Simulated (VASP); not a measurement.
# MnPt3 (Pm-3m) in VASP: a series of runs, part 3 of 3

VASP 6.6.1. The steps go on from the part before.

## Step 5: Single point, PBEsol, collinear spin, ferromagnetic start (13.64 Å³/atom)

This run uses another cell than the first one, of 13.64 Å³/atom.

Contents of INCAR:

```
SYSTEM = MnPt3
ALGO = Normal
EDIFF = 1E-7
ENCUT = 520
GGA = PS
ISIF = 2
ISMEAR = -1
ISPIN = 2
LASPH = .True.
LCHARG = .True.
LELF = .True.
LMAXMIX = 4
LORBIT = 11
LREAL = .False.
LVHAR = .True.
LWAVE = .False.
MAGMOM = 4 0 0 0
NBANDS = 34
NELM = 150
PREC = Accurate
SIGMA = 0.08
```

Contents of KPOINTS:

```
k-points
0
Gamma
  8 8 8
  0 0 0
```

Contents of POSCAR:

```
MnPt3
1.0
    3.7930964222      0.0000000000      0.0000000000
    0.0000000000      3.7930964222      0.0000000000
    0.0000000000      0.0000000000      3.7930964222
Mn Pt
1 3
Direct
    0.0000000000      0.0000000000      0.0000000000
    0.0000000000      0.5000000000      0.5000000000
    0.5000000000      0.0000000000      0.5000000000
    0.5000000000      0.5000000000      0.0000000000
```

The run is started by

```console
$ cat potpaw_PBE.64/Mn_pv/POTCAR potpaw_PBE.64/Pt/POTCAR > POTCAR
$ mpirun -np 1 vasp_std > vasp.out
```

Wall time 1.9 min (1 thread of Intel Xeon Platinum 8259CL at 2.50GHz (Skylake/Cascade Lake), shared host); peak memory 0.24 GiB.

It converged, with:

| Quantity | Value |
| --- | --- |
| Free energy | -31.7091 eV |
| Pressure | 18.2 GPa |
| Net moment | 4.13 μB per cell |
| Site moments | Mn +3.58; Pt +0.14 μB |
| Valence electrons inside the program's atomic spheres | Mn 11.63; Pt 9.56 |

Levels at points of the mesh, in eV from the Fermi level:
Spin up:
| k point | band 19 | band 20 | band 21 | band 22 | band 23 | band 24 | band 25 | band 26 | band 27 | band 28 |
| --- | --- | --- | --- | --- | --- | --- | --- | --- | --- | --- |
| (0.00, 0.00, 0.00) | -0.06 | -0.06 | 0.14 | 0.67 | 0.67 | 0.67 | 1.63 | 1.63 | 1.63 | 9.23 |
| (0.50, 0.00, 0.00) | -1.99 | -1.99 | -1.88 | -1.12 | -0.88 | -0.07 | 0.67 | 7.95 | 7.95 | 8.15 |
| (0.50, 0.50, 0.00) | -2.14 | -1.98 | -1.76 | -1.71 | -1.71 | 0.93 | 1.75 | 2.19 | 2.19 | 11.15 |
| (0.50, 0.50, 0.50) | -0.70 | -0.35 | -0.35 | -0.35 | -0.31 | -0.31 | 0.15 | 0.15 | 0.15 | 5.92 |
Spin down:
| k point | band 16 | band 17 | band 18 | band 19 | band 20 | band 21 | band 22 | band 23 |
| --- | --- | --- | --- | --- | --- | --- | --- | --- |
| (0.00, 0.00, 0.00) | 0.29 | 0.82 | 0.82 | 0.82 | 1.86 | 1.86 | 1.86 | 2.17 |
| (0.50, 0.00, 0.00) | -2.23 | -2.23 | -2.08 | -0.76 | 0.68 | 0.68 | 0.82 | 1.24 |
| (0.50, 0.50, 0.00) | -2.79 | -2.78 | -1.86 | -1.64 | -1.60 | 1.04 | 1.04 | 1.28 |
| (0.50, 0.50, 0.50) | -0.73 | -0.60 | -0.60 | -0.60 | 0.30 | 0.30 | 0.30 | 1.94 |

Caveat: the cell stands under pressure; the PAW data sets were made with another functional, which shifts forces and pressure a little; spin-orbit coupling is left out, which moves the levels of the heavy elements.

## Step 6: Single point, PBEsol, collinear spin, ferromagnetic start (14.24 Å³/atom)

This run uses another cell than the first one, of 14.24 Å³/atom.

Contents of INCAR:

```
SYSTEM = MnPt3
PREC = Accurate
ENCUT = 520
EDIFF = 1E-6
ISMEAR = -1
SIGMA = 0.08
LREAL = .FALSE.
LASPH = .TRUE.
NELM = 150
ALGO = Normal
ISIF = 2
LWAVE = .FALSE.
LCHARG = .FALSE.
ISPIN = 2
MAGMOM = 4 0 0 0
LORBIT = 11
LMAXMIX = 4
GGA = PS
NBANDS = 34
```

Contents of KPOINTS:

```
Automatic mesh
0
G
  8 8 8
  0 0 0
```

Contents of POSCAR:

```
MnPt3
1.0
    3.8472908360      0.0000000000      0.0000000000
    0.0000000000      3.8472908360      0.0000000000
    0.0000000000      0.0000000000      3.8472908360
Mn Pt
1 3
Direct
    0.0000000000      0.0000000000      0.0000000000
    0.0000000000      0.5000000000      0.5000000000
    0.5000000000      0.0000000000      0.5000000000
    0.5000000000      0.5000000000      0.0000000000
```

Potentials or basis: VASP PAW PBE potentials, release 64 (Mn_pv, Pt).

The run is started by

```console
$ cat potpaw_PBE.64/Mn_pv/POTCAR potpaw_PBE.64/Pt/POTCAR > POTCAR
$ mpirun -np 1 vasp_std > vasp.out
```

OUTCAR:

```text
SYSTEM = MnPt3
   PREC = Accurate
   ENCUT = 520
   EDIFF = 1E-6
   ISMEAR = -1
   LREAL = .FALSE.
   LASPH = .TRUE.
   NELM = 150
   ISIF = 2
   ISPIN = 2
   LORBIT = 11
   GGA = PS

 ion  position               nearest neighbor table
   1  0.000  0.000  0.000-   2 2.72   3 2.72   4 2.72   2 2.72   3 2.72   2 2.72   4 2.72   2 2.72
                             3 2.72   4 2.72   3 2.72   4 2.72
   2  0.000  0.500  0.500-   1 2.72   3 2.72   4 2.72   1 2.72   4 2.72   1 2.72   3 2.72   1 2.72
                             3 2.72   4 2.72   4 2.72   3 2.72
   3  0.500  0.000  0.500-   1 2.72   2 2.72   4 2.72   1 2.72   4 2.72   2 2.72   4 2.72   4 2.72
                             1 2.72   2 2.72   1 2.72   2 2.72
   4  0.500  0.500  0.000-   1 2.72   2 2.72   3 2.72   2 2.72   3 2.72   1 2.72   3 2.72   3 2.72
                             1 2.72   2 2.72   2 2.72   1 2.72

  LATTYP: Found a simple cubic cell.
[... 1965 lines left out ...]
 -----------------------------------------------------------------------------------
      0.00000      0.00000      0.00000         0.000000      0.000000      0.000000
      0.00000      1.92365      1.92365         0.000000      0.000000      0.000000
      1.92365      0.00000      1.92365         0.000000      0.000000      0.000000
      1.92365      1.92365      0.00000         0.000000      0.000000      0.000000
 -----------------------------------------------------------------------------------
    total drift:                                0.000000      0.000000     -0.000000

  FREE ENERGIE OF THE ION-ELECTRON SYSTEM (eV)
  ---------------------------------------------------
  free  energy   TOTEN  =       -31.8782079109 eV

  energy  without entropy=      -31.8191285346  energy(sigma->0) =      -31.84866822

 total charge

# of ion       s       p       d       tot
------------------------------------------
    1        0.305   6.272   4.980  11.557
    2        0.690   0.682   8.063   9.434
    3        0.690   0.682   8.063   9.434
    4        0.690   0.682   8.063   9.434
--------------------------------------------------
tot          2.375   8.317  29.169  39.860

 magnetization (x)

# of ion       s       p       d       tot
------------------------------------------
    1        0.015   0.032   3.602   3.649
    2       -0.018  -0.031   0.174   0.125
    3       -0.018  -0.031   0.174   0.125
    4       -0.018  -0.031   0.174   0.125
--------------------------------------------------
tot         -0.038  -0.062   4.125   4.025
```

stdout:

```text
POSCAR found type information on POSCAR MnPt
 POSCAR found :  2 types and       4 ions
 scaLAPACK will be used
 -----------------------------------------------------------------------------
|                                                                             |
|                                                                             |
|     You enforced a specific xc type in the INCAR file but a different       |
|     I HOPE YOU KNOW WHAT YOU ARE DOING!                                     |
|                                                                             |
 -----------------------------------------------------------------------------

 LDA part: xc-table for (Slater+PW92), standard interpolation
 POSCAR, INCAR and KPOINTS ok, starting setup
 FFT: planning ... GRIDC
 FFT: planning ... GRID_SOFT
 FFT: planning ... GRID
 WAVECAR not read
 entering main loop
```

Wall time 2.3 min (1 thread of Intel Xeon Platinum 8259CL at 2.50GHz (Skylake/Cascade Lake), shared host); peak memory 0.25 GiB.

Results:

- Free energy: -31.8782 eV
- Pressure: 5.0 GPa
- Net moment: 4.16 μB per cell
- Site moments: Mn +3.65; Pt +0.12 μB
- Valence electrons inside the program's atomic spheres: Mn 11.56; Pt 9.43

Caveat: the cell stands under pressure; the PAW data sets were made with another functional, which shifts forces and pressure a little; spin-orbit coupling is left out, which moves the levels of the heavy elements.

## Step 7: The runs side by side

```csv
cell,gap on the mesh (eV),pressure (GPa),moment (μB)
"a = 3.620 Å, 4 atoms",none,85.5,3.93
"a = 3.709 Å, 4 atoms",none,45.5,4.07
"a = 3.793 Å, 4 atoms",none,18.2,4.13
"a = 3.847 Å, 4 atoms",none,5.0,4.16
```

Alike in all rows: task single point; level PBEsol; potentials or basis VASP PAW PBE potentials, release 64 (Mn_pv, Pt); spin collinear, ferromagnetic start; k mesh 8 × 8 × 8; cutoff (eV) 520; smearing fermi-dirac 0.08 eV.

Caveats: the cell stands under pressure; the PAW data sets were made with another functional, which shifts forces and pressure a little; spin-orbit coupling is left out, which moves the levels of the heavy elements.

Absolute energies hang on the potentials; compare differences alone.
